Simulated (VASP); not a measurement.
# TiAs (P6_3/mmc) in VASP: relaxation of shape and atoms at fixed volume with r2SCAN

Aim: the relaxation of shape and atoms at fixed volume of TiAs with r2SCAN.

Program: VASP 6.6.1. These are calculated values, not measurements. Logs are shortened: lines on timing, memory, paths and dates and some standing lists are left out, and cuts for length are marked.

## (1) The cell of the first run

The structure is hexagonal, space group P6_3/mmc (No. 194). The conventional cell has a = 3.533 Å, b = 3.533 Å, c = 5.933 Å, α = 90.00°, β = 90.00°, γ = 120.00°. Ti (site symmetry -3m) has 6 As at 2.52 Å and 2 Ti at 2.97 Å within 3.3 Å. As (site symmetry -6m2) has 6 Ti at 2.52 Å within 3.3 Å.

## (2) Relaxation of shape and atoms at fixed volume, r2SCAN (16.03 Å³/atom)

The input, POSCAR:

```
TiAs
1.0
    3.5330070410      0.0000000000      0.0000000000
   -1.7665035205      3.0596738493      0.0000000000
    0.0000000000      0.0000000000      5.9330486860
Ti As
2 2
Direct
    0.0000000000      0.0000000000      0.5000000000
    0.0000000000      0.0000000000      0.0000000000
    0.6666666667      0.3333333333      0.7500000000
    0.3333333333      0.6666666667      0.2500000000
```

The input, INCAR.step1:

```
SYSTEM = TiAs
ALGO = Normal ; EDIFF = 1E-4
ENCUT = 600 ; GGA = PE
ISMEAR = 0 ; LASPH = .TRUE.
LCHARG = .FALSE. ; LREAL = .FALSE.
LWAVE = .TRUE. ; NELM = 80
PREC = Accurate ; SIGMA = 0.1
```

The input, INCAR.step2:

```
SYSTEM = TiAs
ALGO = Normal ; EDIFF = 1E-7
EDIFFG = -0.01 ; ENCUT = 600
IBRION = 2 ; ISIF = 4
ISMEAR = 0 ; ISTART = 1
LASPH = .TRUE. ; LCHARG = .FALSE.
LMIXTAU = .TRUE. ; LREAL = .FALSE.
LWAVE = .FALSE. ; METAGGA = R2SCAN
NELM = 80 ; NSW = 50
PREC = Accurate ; SIGMA = 0.1
```

The input, KPOINTS:

```
k-points
0
G
  12 12 8
  0 0 0
```

Potentials or basis: VASP PAW PBE potentials, release 64 (Ti_sv, As).

The run is started by

```
> cat potpaw_PBE.64/Ti_sv/POTCAR potpaw_PBE.64/As/POTCAR > POTCAR
> cp INCAR.step1 INCAR
> mpirun -np 1 vasp_std > vasp.out
> cp INCAR.step2 INCAR
> mpirun -np 1 vasp_std > vasp.out
```

OUTCAR:

```text
SYSTEM = TiAs
   EDIFF = 1E-7
   EDIFFG = -0.01
   ENCUT = 600
   IBRION = 2
   ISIF = 4
   ISMEAR = 0
   ISTART = 1
   LASPH = .TRUE.
   LREAL = .FALSE.
   METAGGA = R2SCAN
   NELM = 80
   NSW = 50
   PREC = Accurate

 ion  position               nearest neighbor table
   1  0.000  0.000  0.500-   3 2.52   4 2.52   3 2.52   4 2.52   3 2.52   4 2.52
   2  0.000  0.000  0.000-   3 2.52   4 2.52   3 2.52   4 2.52   3 2.52   4 2.52
   3  0.667  0.333  0.750-   1 2.52   2 2.52   1 2.52   2 2.52   1 2.52   2 2.52
   4  0.333  0.667  0.250-   1 2.52   2 2.52   1 2.52   2 2.52   1 2.52   2 2.52

  LATTYP: Found a hexagonal cell.
 ALAT       =     3.5330070410
 C/A-ratio  =     1.6793198024

  Lattice vectors:

 A1 = (   3.5330070410,   0.0000000000,   0.0000000000)
 A2 = (  -1.7665035205,   3.0596738493,   0.0000000000)
 A3 = (   0.0000000000,   0.0000000000,   5.9330486860)

Analysis of symmetry for initial positions (statically):
=====================================================================
 Subroutine PRICEL returns:
 Original cell was already a primitive cell.

 Routine SETGRP: Setting up the symmetry group for a
 hexagonal supercell.

 Subroutine GETGRP returns: Found 24 space group operations
 (whereof 12 operations were pure point group operations)
 out of a pool of 24 trial point group operations.

The static configuration has the point symmetry D_3d.
 The point group associated with its full space group is D_6h.

Analysis of symmetry for dynamics (positions and initial velocities):
=====================================================================
 Subroutine PRICEL returns:
 Original cell was already a primitive cell.

 Routine SETGRP: Setting up the symmetry group for a
 hexagonal supercell.

 Subroutine GETGRP returns: Found 24 space group operations
 (whereof 12 operations were pure point group operations)
 out of a pool of 24 trial point group operations.

The dynamic configuration has the point symmetry D_3d.
 The point group associated with its full space group is D_6h.

 Subroutine INISYM returns: Found 24 space group operations
 (whereof 12 operations are pure point group operations),
 and found     1 'primitive' translations

----------------------------------------------------------------------------------------

                                     Primitive cell

  volume of cell :      64.1354

  direct lattice vectors                    reciprocal lattice vectors
     3.533007041  0.000000000  0.000000000     0.283045006  0.163416111  0.000000000
    -1.766503520  3.059673849  0.000000000     0.000000000  0.326832221  0.000000000
     0.000000000  0.000000000  5.933048686     0.000000000  0.000000000  0.168547412

  length of vectors
     3.533007041  3.533007041  5.933048686     0.326832221  0.326832221  0.168547412

  position of ions in fractional coordinates (direct lattice)
     0.000000000  0.000000000  0.500000000
     0.000000000  0.000000000  0.000000000
     0.666666667  0.333333333  0.750000000
     0.333333333  0.666666667  0.250000000

  ion indices of the primitive-cell ions
   primitive index   ion index
                 1           1
                 2           2
                 3           3
                 4           4

----------------------------------------------------------------------------------------

 KPOINTS: k-points

Automatic generation of k-mesh.
 Grid dimensions read from file:
 generate k-points for:   12   12    8

 Generating k-lattice:

  Cartesian coordinates                     Fractional coordinates (reciprocal lattice)
     0.023587084  0.013618009  0.000000000     0.083333333  0.000000000  0.000000000
     0.000000000  0.027236018  0.000000000     0.000000000  0.083333333  0.000000000
     0.000000000  0.000000000  0.021068426     0.000000000  0.000000000  0.125000000

  Length of vectors
     0.027236018  0.027236018  0.021068426

  Shift w.r.t. Gamma in fractional coordinates (k-lattice)
     0.000000000  0.000000000  0.000000000

 Subroutine IBZKPT returns following result:
 ===========================================

 Found     95 irreducible k-points:

 Following reciprocal coordinates:
            Coordinates               Weight
  0.000000  0.000000  0.000000      1.000000
  0.083333 -0.000000  0.000000      6.000000
  0.166667 -0.000000  0.000000      6.000000
  0.250000 -0.000000  0.000000      6.000000
  0.333333 -0.000000  0.000000      6.000000
  0.416667 -0.000000  0.000000      6.000000
[... 16 lines left out ...]
  0.250000 -0.000000  0.125000     12.000000
  0.333333 -0.000000  0.125000     12.000000
 [... further k-points ...]
   k-points           NKPTS =     95   k-points in BZ     NKDIM =     95   number of bands    NBANDS=     21
   number of dos      NEDOS =    301   number of ions     NIONS =      4
   total plane-waves  NPLWV =  37632
   dimension x,y,z NGX =    28 NGY =   28 NGZ =   48
   dimension x,y,z NGXF=    56 NGYF=   56 NGZF=   96
   ions per type =               2   2
   NGX,Y,Z   is equivalent  to a cutoff of  13.18, 13.18, 13.45 a.u.
   NGXF,Y,Z  is equivalent  to a cutoff of  26.35, 26.35, 26.90 a.u.
 SYSTEM =  TiAs
   PREC   = accura    normal or accurate (medium, high low for compatibility)
   ISTART =      1    job   : 0-new  1-cont  2-samecut
   ICHARG =      0    charge: 1-file 2-atom 10-const
   ISPIN  =      1    spin polarized calculation?
   LNONCOLLINEAR =      F non collinear calculations
   LSORBIT =      F    spin-orbit coupling
   LASPH  =      T    aspherical Exc in radial PAW
   ENCUT  =  600.0 eV  44.10 Ry    6.64 a.u.   7.06  7.06 11.85*2*pi/ulx,y,z
   NELM   =     80;   NELMIN=  2; NELMDL=  0     # of ELM steps
   EDIFF  = 0.1E-06   stopping-criterion for ELM
   LREAL  =      F    real-space projection
   EDIFFG = -.1E-01   stopping-criterion for IOM
   NSW    =     50    number of steps for IOM
   IBRION =      2    ionic relax: 0-MD 1-quasi-New 2-CG
   NFREE  =      1    steps in history (QN), initial steepest desc. (CG)
   ISIF   =      4    stress and relaxation
   ISYM   =      2    0-nonsym 1-usesym 2-fastsym
   POTIM  = 0.5000    time-step for ionic-motion
   TEBEG  =    0.0;   TEEND  =   0.0 temperature during run
   PSTRESS=    0.0 pullay stress
   NELECT =      34.0000    total number of electrons
   NUPDOWN=      -1.0000    fix difference up-down
   EMIN   =  10.00;   EMAX   =-10.00  energy-range for DOS
   EFERMI =   0.00;   METHOD = LEGACY
   ISMEAR =     0;   SIGMA  =   0.10  broadening in eV -4-tet -1-fermi 0-gaus
   EFERMI_NEDOS =   21; number of points for ismear=-14 and -15
   IALGO  =     38    algorithm
   IMIX   =      4    mixing-type and parameters
     AMIX     =   0.40;   BMIX     =  1.00
     AMIX_MAG =   1.60;   BMIX_MAG =  1.00
  volume/ion in A,a.u.               =      16.03       108.20
  Fermi-wavevector in a.u.,A,eV,Ry     =   1.324958  2.503807 23.885197  1.755512
  Thomas-Fermi vector in A             =   2.454454
   LORBIT       =      0    0 simple, 1 ext, 2 COOP (PROOUT), +10 PAW based schemes
   METAGGA = R2SCAN    functional components
   LHFCALC =     F    Hartree Fock is set to
   AEXX    =    0.0000 exact exchange contribution
   IVDW    =     0    specifies the selected vdW correction
   LEPSILON=     F    determine dielectric tensor
   LRPA    =     F    only Hartree local field effects (RPA)
 conjugate gradient relaxation of ions
 non-spin polarized calculation
 Gauss-broadening in eV      SIGMA  =   0.10
  energy-cutoff  :      600.00
  volume of cell :       64.14
 maximum number of plane-waves:      2160
   NGX = 15   NGY = 15   NGZ = 23

--------------------------------------- Ionic step        1  -------------------------------------------

 number of electron      33.9999998 magnetization

 Free energy of the ion-electron system (eV)
  ---------------------------------------------------
  ext. energy  EPLUGINS =         0.00000000
  ---------------------------------------------------
  free energy    TOTEN  =       -59.29133551 eV

  energy without entropy =      -59.27707627  energy(sigma->0) =      -59.28420589

------------------------ aborting loop because EDIFF is reached ----------------------------------------

  FORCE on cell =-STRESS in cart. coord.  units (eV):
  Direction    XX          YY          ZZ          XY          YZ          ZX
  --------------------------------------------------------------------------------------
  -------------------------------------------------------------------------------------
  Total        5.7459079      5.7459079      6.1143995      0.0000000     -0.0000000      0.0000000
  in kB      143.5395864    143.5395864    152.7449430      0.0000000     -0.0000000      0.0000000
  external PRESSURE =     146.6080386 kB  Pullay stress =       0.0000000 kB

 VOLUME and BASIS-vectors are now :
 -----------------------------------------------------------------------------
  energy-cutoff  :      600.00
  volume of cell :       64.14
      direct lattice vectors                 reciprocal lattice vectors
     3.533007041  0.000000000  0.000000000     0.283045006  0.163416111  0.000000000
    -1.766503520  3.059673849  0.000000000     0.000000000  0.326832221  0.000000000
     0.000000000  0.000000000  5.933048686     0.000000000  0.000000000  0.168547412
[... 39 lines left out ...]
 POSITION                                       TOTAL-FORCE (eV/Angst)
 -----------------------------------------------------------------------------------
      0.00000     -0.00000      2.97532        -0.000000     -0.000000     -0.000000
      0.00000      0.00000      0.00000        -0.000000     -0.000000     -0.000000
      1.76389      1.01838      4.46298         0.000000     -0.000000     -0.000000
     -0.00000      2.03677      1.48766        -0.000000      0.000000      0.000000
 -----------------------------------------------------------------------------------
    total drift:                               -0.000000      0.000000      0.000000

  FREE ENERGIE OF THE ION-ELECTRON SYSTEM (eV)
  ---------------------------------------------------
  free  energy   TOTEN  =       -59.2921701333 eV

  energy  without entropy=      -59.2778172735  energy(sigma->0) =      -59.28499370

--------------------------------------- Ionic step        3  -------------------------------------------

 number of electron      34.0000001 magnetization

 Free energy of the ion-electron system (eV)
  ---------------------------------------------------
  ext. energy  EPLUGINS =         0.00000000
  ---------------------------------------------------
  free energy    TOTEN  =       -59.29250490 eV

  energy without entropy =      -59.27804329  energy(sigma->0) =      -59.28527410

 E-fermi :   8.7937     XC(G=0): -12.2373

 val. band max:        8.7825853927   @ k =   0.2500   0.2500   0.3750
 cond. band min:       8.8021497741   @ k =   0.1667   0.0833   0.5000
 fundamental gap:      0.0195643814
 Fermi energy:         8.7937474034

 k-point     1 :       0.0000    0.0000    0.0000
  band No.  band energies     occupation
      1     -50.8273      2.00000
      2     -50.7927      2.00000
      3     -26.1518      2.00000
      4     -26.1047      2.00000
      5     -26.1046      2.00000
      6     -26.0678      2.00000
[... 13 lines left out ...]
     20       9.8770      0.00000
     21       9.8770      0.00000
[... 529 lines left out ...]
 k-point    24 :       0.3333   -0.0000    0.1250
  band No.  band energies     occupation
      1     -50.8187      2.00000
      2     -50.7872      2.00000
      3     -26.1904      2.00000
      4     -26.1426      2.00000
      5     -26.1235      2.00000
      6     -26.1145      2.00000
[... 13 lines left out ...]
     20      10.3312      0.00000
     21      10.5766      0.00000

 [... further k-points ...]
[... 5 lines left out ...]
  --------------------------------------------------------------------------------------
  -------------------------------------------------------------------------------------
  Total        5.7903762      5.7903762      5.7802233      0.0000000     -0.0000000      0.0000000
  in kB      144.6504589    144.6504589    144.3968277      0.0000000     -0.0000000      0.0000000
  external PRESSURE =     144.5659152 kB  Pullay stress =       0.0000000 kB

 VOLUME and BASIS-vectors are now :
 -----------------------------------------------------------------------------
  energy-cutoff  :      600.00
  volume of cell :       64.14
      direct lattice vectors                 reciprocal lattice vectors
     3.521369960  0.000000000  0.000000000     0.283980386  0.163956152  0.000000000
    -1.760684980  3.049595842  0.000000000    -0.000000000  0.327912304  0.000000000
     0.000000000 -0.000000000  5.972327406     0.000000000 -0.000000000  0.167438912

 POSITION                                       TOTAL-FORCE (eV/Angst)
 -----------------------------------------------------------------------------------
     -1.76068      3.04960      2.98616         0.000000      0.000000     -0.000000
     -1.76068      3.04960      0.00000         0.000000     -0.000000     -0.000000
      1.76068      1.01653      4.47925         0.000000      0.000000      0.000000
     -0.00000      2.03306      1.49308        -0.000000      0.000000     -0.000000
 -----------------------------------------------------------------------------------
    total drift:                               -0.000000      0.000000      0.000000

  FREE ENERGIE OF THE ION-ELECTRON SYSTEM (eV)
  ---------------------------------------------------
  free  energy   TOTEN  =       -59.2925049002 eV

  energy  without entropy=      -59.2780432911  energy(sigma->0) =      -59.28527410

 reached required accuracy - stopping structural energy minimisation
```

Run time: 29 min. Hardware: 1 thread of Oxide Virtual Turin-like, shared host; peak memory 0.28 GiB.

What came out:

| Quantity | Value |
| --- | --- |
| Free energy | -59.2925 eV |
| Energy gained by relaxing | 0.3 meV/atom |
| Ionic steps | 3 |
| Pressure after relaxing | 14.5 GPa |
| Band gap on the k mesh | zero (bands 17 and 18 overlap by 1.11 eV) |

The path:
```
step  energy change (eV)  largest force (eV/Å)  pressure (GPa)  volume (Å³)
   1              0.0000                0.0000           14.66        64.14
   2             -0.0008                0.0000           14.57        64.14
   3             -0.0012                0.0000           14.46        64.14
```

Final structure:
```
Ti As
1.0
     3.52137    0.00000    0.00000
    -1.76068    3.04960    0.00000
     0.00000    0.00000    5.97233
Ti As
2 2
Direct
  0.00000 0.00000 0.50000
  0.00000 0.00000 0.00000
  0.66667 0.33333 0.75000
  0.33333 0.66667 0.25000
```

Caveat: the PAW data sets were made with another functional, which shifts forces and pressure a little.
